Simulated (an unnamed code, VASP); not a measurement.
**Cross-check of HfS2 between VASP and the unnamed code**

Aim: how closely do two programs agree when they are given the same cell, functional and k mesh? The cell is taken from a series of runs on this material, whose earlier steps may have relaxed, scaled, displaced or heated it; both programs get it as it stands.

Main program and level: unnamed code; plane waves, with VASP 6.6.1 beside it; PBE with D3(BJ).

## (1) The structure

The structure is trigonal, space group P-3m1 (No. 164). Conventional cell: a = 3.604 Å, b = 3.604 Å, c = 5.826 Å, α = 90.00°, β = 90.00°, γ = 120.00°. Nearest to S lie 3 Hf at 2.54 Å. Nearest to Hf lie 6 S at 2.54 Å. Farther neighbours and most contacts between anions are not listed.

## (2) the unnamed code: zone-centre phonons, PBE with D3(BJ)

The unnamed code runs on its PAW soft_1 files.

Second derivatives magnify differences that forces hide, and they need a tight electronic threshold.

File input.yaml:

```yaml
crystal:
  lattice:
    - [3.6041472058, 0.0, 0.0]
    - [-1.8020736029, 3.1212830392, 0.0]
    - [0.0, 0.0, 5.8257957806]
  atoms:
    - { symbol: S, position: [0.6666666666, 0.3333333334, 0.7495415434] }
    - { symbol: S, position: [0.3333333334, 0.6666666666, 0.2504584566] }
    - { symbol: Hf, position: [0.0, 0.0, 0.0] }
kpoints:
  mp_grid: { grid: [12, 12, 8] }
hamiltonian:
  xc: pbe
  dispersion: d3bj
  pseudopotentials: { kind: paw, paw: { folder: soft_1 } }
scf:
  occupations: { method: fixed }
output:
  eigenvalues: true
phonons:
  method: dfpt
  dielectric: true
  rigid_motions: translations
```

Launch:

```sh
> dft run input.yaml --threads 4 --pin off --max-ram 10240MiB --backend cpu --events-out ev --progress --plain --runs-dir out
```

Numbers of over 12 decimals in the logs are rounded to 6 here.

What it wrote:

```text
Engine: dft, aarch64-unknown-linux-gnu
Pseudopotentials: kind: paw
Pseudopotential: S, paw, valence charge 6, recommended cutoff 420 eV (normal), soft_1/S.paw
Pseudopotential: Hf, paw, valence charge 26, recommended cutoff 420 eV (normal), soft_1/Hf.paw
Functional definition: PBE
  parameter kappa = 0.804
  parameter beta = 0.066725
  exchange = pbe_x(kappa = kappa, mu = beta*pi^2/3)
  correlation = pbe_c(beta = beta)
Crystal: 3 atoms, lattice volume = 65.538 Å³
Basis set: ecut = 420 eV, 1267 PW (Γ), exchange–correlation on 50×50×80 points (8 copies of the dense FFT grid, shifted against one another)
Bands: 23, of which v1, the nominal top of the filled ones, is band 19 counted from 1 (18 counted from 0)
Symmetry: 12 space group operations
k-points: 320 of 1152 (irreducible under 2 space group operations, time reversal used)
Non-local potential: S, projectors of the file, l = 0: 2, l = 1: 2, l = 2: 1
Non-local potential: Hf, projectors of the file, l = 0: 3, l = 1: 2, l = 2: 2, l = 3: 3
PAW form: soft (Blöchl's): semilocal exchange-correlation on the pseudo side does not see the compensation charge
PAW one-centre angular grid: S, 110 points (default); XC on 64 Gauss nodes
PAW one-centre angular grid: Hf, 590 points (default); XC on 64 Gauss nodes
Initial density: superposition of atomic densities (chi_scale 0.1, normalization cell, long waves kept (reshape's long-wave potential 0.07 eV rms))
Initial wavefunctions: pseudopotential atomic-orbital guess
Functional: x = pbe(κ = 0.804, μ = 0.219515), c = pbe(β = 0.066725)
SCF iter   1: F=—  HF=-17533.594862 eV  |F-HF|=—  |Δ(HF+E_count)|=         —  Δρ=6.14e-2  dr2=7.39e0  ethr=3.10e-3  ⟨swp⟩=4.8  Hψ=28996  notcnv=0  defer=598
preconditioner: auto → Resta (q_TF=auto, 2.491 Å⁻¹)  ε∞=5.1  [insulator: Δε(μ)=0.315 eV  Ē_g=12.387 eV  n_scr=22 (ndim 8)  ℏωp=25.1 eV  f_vac=0.019  ε∞_Penn≈5.1]
SCF iter   2: F=—  HF=-17532.201213 eV  |F-HF|=—  |Δ(HF+E_count)|=    1.39e0  Δρ=2.43e-2  dr2=6.41e-1  ethr=3.10e-3  ⟨swp⟩=3.1  Hψ=16262  notcnv=0  defer=566
SCF iter   3: F=—  HF=-17532.029640 eV  |F-HF|=—  |Δ(HF+E_count)|=   1.72e-1  Δρ=1.21e-2  dr2=1.38e-1  ethr=1.69e-3  ⟨swp⟩=2.0  Hψ=12801  notcnv=0  defer=618
SCF iter   4: F=—  HF=-17532.003305 eV  |F-HF|=—  |Δ(HF+E_count)|=   2.63e-2  Δρ=5.77e-3  dr2=2.22e-2  ethr=3.63e-4  ⟨swp⟩=2.1  Hψ=14121  notcnv=0  defer=616
SCF iter   5: F=—  HF=-17532.004654 eV  |F-HF|=—  |Δ(HF+E_count)|=   1.35e-3  Δρ=1.95e-3  dr2=2.61e-3  ethr=5.84e-5  ⟨swp⟩=2.0  Hψ=12693  notcnv=0  defer=635
SCF iter   6: F=—  HF=-17532.006149 eV  |F-HF|=—  |Δ(HF+E_count)|=   1.49e-3  Δρ=4.51e-4  dr2=1.65e-4  ethr=6.88e-6  ⟨swp⟩=2.0  Hψ=12805  notcnv=0  defer=635
SCF iter   7: F=—  HF=-17532.006439 eV  |F-HF|=—  |Δ(HF+E_count)|=   2.89e-4  Δρ=1.19e-4  dr2=1.75e-5  ethr=4.34e-7  ⟨swp⟩=2.0  Hψ=13666  notcnv=0  defer=506
SCF iter   8: F=—  HF=-17532.006470 eV  |F-HF|=—  |Δ(HF+E_count)|=   3.18e-5  Δρ=3.04e-5  dr2=6.55e-7  ethr=4.60e-8  ⟨swp⟩=2.0  Hψ=12186  notcnv=0  defer=305
SCF iter   9: F=—  HF=-17532.006471 eV  |F-HF|=—  |Δ(HF+E_count)|=   9.92e-7  Δρ=9.02e-6  dr2=7.30e-8  ethr=1.72e-9  ⟨swp⟩=2.1  Hψ=13442  notcnv=0  defer=98
SCF iter  10: F=—  HF=-17532.006472 eV  |F-HF|=—  |Δ(HF+E_count)|=   1.73e-7  Δρ=2.63e-6  dr2=7.74e-9  ethr=1.92e-10  ⟨swp⟩=2.0  Hψ=12152  notcnv=0  defer=98
SCF iter  11: F=—  HF=-17532.006472 eV  |F-HF|=—  |Δ(HF+E_count)|=   7.17e-9  Δρ=1.18e-6  dr2=1.91e-9  ethr=2.04e-11  ⟨swp⟩=2.0  Hψ=12168  notcnv=0  defer=98
SCF iter  12: F=-17532.006472 eV  HF=-17532.006472 eV  |F-HF|=3.64e-12  |Δ(HF+E_count)|=  3.46e-10  Δρ=2.90e-7  dr2=7.75e-11  ethr=1.00e-12  ⟨swp⟩=10.5  Hψ=55709  notcnv=0
SCF 1 converged in 12 iterations: F = -17532.006472 eV  dr2 = 7.75e-11
  greatest PAW one-centre occupation: 0.999 electrons in one spin orbital (limit 2), on the Hf atom at site 2 (counted from 0), in its partial waves of l = 0
DFPT response loops at Γ: preconditioner auto → Resta (q_TF=auto, 2.491 Å⁻¹)  ε∞=8.1 (no band partly filled); β = 1.00, the filter's whole step (`scf.mixing.beta` (0.50) is not read by the response loops at its default; to damp them type it under 1.00, their step now; it binds the ground state too); Broyden in place of MSR1
── the response to a field inside a basis, on 12×12×8 k-points: an SCF that follows is theirs, and a resumed run solves both again ──
Bands: 20, of which v1, the nominal top of the filled ones, is band 19 counted from 1 (18 counted from 0)
k-points: 312 of 1152 (irreducible under 4 space group operations)
Initial density: handed on by an earlier stage of this run
Initial wavefunctions: pseudopotential atomic-orbital guess (no wavefunctions were taken with the density)
Eigensolver: Dense (312 Hₖ)
SCF iter   1: F=—  HF=-17532.001922 eV  |F-HF|=—  |Δ(HF+E_count)|=         —  Δρ=1.02e-4  dr2=1.16e-6  ethr=1.00e-1
preconditioner: auto → Resta (q_TF=auto, 2.491 Å⁻¹)  ε∞=7.3  [insulator: Δε(μ)=0.980 eV  Ē_g=10.022 eV  n_scr=22 (ndim 8)  ℏωp=25.1 eV  f_vac=0.053  ε∞_Penn≈7.3]
SCF iter   2: F=—  HF=-17532.001922 eV  |F-HF|=—  |Δ(HF+E_count)|=   6.25e-7  Δρ=6.98e-5  dr2=1.56e-6  ethr=3.05e-9
SCF iter   3: F=—  HF=-17532.001922 eV  |F-HF|=—  |Δ(HF+E_count)|=   2.34e-7  Δρ=3.55e-5  dr2=2.20e-7  ethr=3.05e-9
SCF iter   4: F=-17532.001922 eV  HF=-17532.001922 eV  |F-HF|=3.53e-8  |Δ(HF+E_count)|=   2.13e-7  Δρ=1.49e-5  dr2=4.99e-8  ethr=5.78e-10
SCF 1 converged in 4 iterations: F = -17532.001922 eV  dr2 = 4.99e-8
DFPT response loops at Γ: preconditioner auto → Resta (q_TF=auto, 2.491 Å⁻¹)  ε∞=7.8 (no band partly filled); β = 1.00, the filter's whole step (`scf.mixing.beta` (0.50) is not read by the response loops at its default; to damp them type it under 1.00, their step now; it binds the ground state too); Broyden in place of MSR1
SCF converged after 12 iterations
Free energy (F): -17532.006472 eV
Harris-Foulkes:  -17532.006472 eV  (|F-HF|=3.64e-12)
Internal energy: -17532.006472 eV  (E = F + TS)
E sigma→0 (E₀):  -17532.006472 eV
Fermi energy:    8.863430 eV
--- Per-component energies (eV) ---
  E_band       = -218.701569
  E_kinetic    = 616.942802
  E_local      = -9362.681410  (includes V_loc(G=0)·N_el)
  E_nonlocal   = 130.102569
  E_hartree    = 4447.981789
  E_xc         = -444.225098
  E_vxc        = -420.014831  (∫ρ·V_xc dr)
  E_paw        = -8914.894871  (= ΣΔE_a)
  E_vpaw       = -79.015074  (= ΣTr[D̂ρ^β])
  E_aug_tail   = 0.000080  (compensation charges beyond the density's cutoff)
  E_ewald      = -4004.220292
  E_disp       = -1.012042  (pairwise vdW)
  E_smearing   = -0.000000  (= −TS)
  E_closure    = 0.000000  (closes the sum)
  Σ components = -17532.006472   (vs F -17532.006472, Δ=0.00e0)
--- Band table (eV; the first three rows and the last of 320) ---
  k-point 0: bands = [... 15 lower, 6.0354, 8.7494, 8.7494, 8.8633, 10.7777, 10.7777, 11.3147, 14.1038]
  k-point 1: bands = [... 15 lower, 6.0424, 8.5727, 8.7253, 8.7253, 10.7704, 10.7704, 11.4058, 14.1706]
  k-point 2: bands = [... 15 lower, 6.0595, 7.9161, 8.6678, 8.6678, 10.7526, 10.7526, 11.5409, 14.3392]
  k-point 319: bands = [... 15 lower, 6.0626, 6.4018, 6.8842, 7.4017, 11.3218, 11.5091, 12.9466, 14.2028]
--- Phonons (Γ-DFPT): 4 representative perturbations + reference, on 320 of 1152 k-points (Σ response iterations 15) ---
  k mesh reduced under 2 symmetry operations, with k and −k counted as one. Each operation leaves every solved perturbation unchanged. A smaller set is not considered because the run solves the response to a homogeneous field
  ASR residual: 1.210e-4 → 0.000e0 eV/Å²; symmetrization residual: 5.734e-5 eV/Å²
  pairwise dispersion correction: d3bj (s6 = 1.0, s8 = 0.7875, a1 = 0.4289, a2_bohr = 4.4407), with the weights of each atom's references fixed at the reference crystal's, and the forces and stress that the weights' published response gives there kept as a pressure on the atom's counted neighbours (hamiltonian.dispersion)
  ASR residual per site (eV/Å²): 6.39e-5 6.39e-5 1.21e-4
  Γ frequencies (cm⁻¹): 0.00 0.00 0.00 150.11 150.11 256.17 256.17 304.97 329.71
  ε∞ (high-frequency dielectric tensor):
       10.578661     0.000000     0.000000
        0.000000    10.578661     0.000000
        0.000000     0.000000     5.609416
  ε⁰ (static dielectric tensor: ions relaxed, cell fixed):
       42.299935    -0.000000     0.000000
       -0.000000    42.299935     0.000000
        0.000000     0.000000     6.261557
  ε⁰ − ε∞ (ionic part):
       31.721274    -0.000000     0.000000
       -0.000000    31.721274     0.000000
        0.000000     0.000000     0.652142
  softest optical mode at Γ: 150.11 cm⁻¹; the repairs (sum rule, projections) moved no ω² at Γ by more than (2.22 cm⁻¹)²
  Born effective charges Z* (e; rows j = field, columns β = displacement):
    site 0:
        -3.35079   -0.00000   -0.00000
        -0.00000   -3.35079    0.00000
        -0.00000   -0.00000   -0.97608
    site 1:
        -3.35079   -0.00000   -0.00000
        -0.00000   -3.35079    0.00000
        -0.00000   -0.00000   -0.97608
    site 2:
         6.70159    0.00000    0.00000
         0.00000    6.70159   -0.00000
         0.00000    0.00000    1.95216
  Z* charge neutrality: 3.381e-3 e pre-enforcement
  solved inside a basis spanned on kpoints, on 12×12×8 k-points, its susceptibility summed on 16×16×8: ε∞ is read to err by 4.0e-2, Z* by 4.8e-2 e (field_mesh: kpoints solves on kpoints); Z* is corrected for what the basis lacks
  optical modes at Γ without the LO–TO term, one row a degenerate level:
      ω (cm⁻¹)  modes    IR ((D/Å)²/amu)
        150.11      2            43.9290
        256.17      2             0.0000
        304.97      1             1.8638
        329.71      1             0.0000
  optical modes at Γ + LO–TO along q̂ = [1.0000, 0.0000, 0.0000]:
      ω (cm⁻¹)  modes    IR ((D/Å)²/amu)
        150.11      1            21.9645
        256.17      2             0.0000
[...]
optical modes at Γ + LO–TO along q̂ = [0.0000, 1.0000, 0.0000]:
      ω (cm⁻¹)  modes    IR ((D/Å)²/amu)
[...]
256.17      2             0.0000
        300.17      1            21.9645
        304.97      1             1.8638
        329.71      1             0.0000
  optical modes at Γ + LO–TO along q̂ = [0.0000, 0.0000, 1.0000]:
      ω (cm⁻¹)  modes    IR ((D/Å)²/amu)
        150.11      2            43.9290
        256.17      2             0.0000
        322.21      1             1.8638
        329.71      1             0.0000
```

Elapsed: 2.1 min, on 4 threads of Arm Neoverse V2, shared host; peak memory 2 GiB.

[end of part 1 of 2]

[Lines on the potential files, build, host, timing and source positions are cut from VASP's logs without a mark.]

[Logs are printed without paths, hosts, clocks, repeated set-up lines and the standing remarks that a program may print on its own settings, such as how far it seeks lower states.]

[Hosts, paths, dates, database ids (printed as entryN), source tags and the programs' standing remarks are cut or masked in the printed files.]

[VASP runs that did not converge can be left out without a line of their own.]
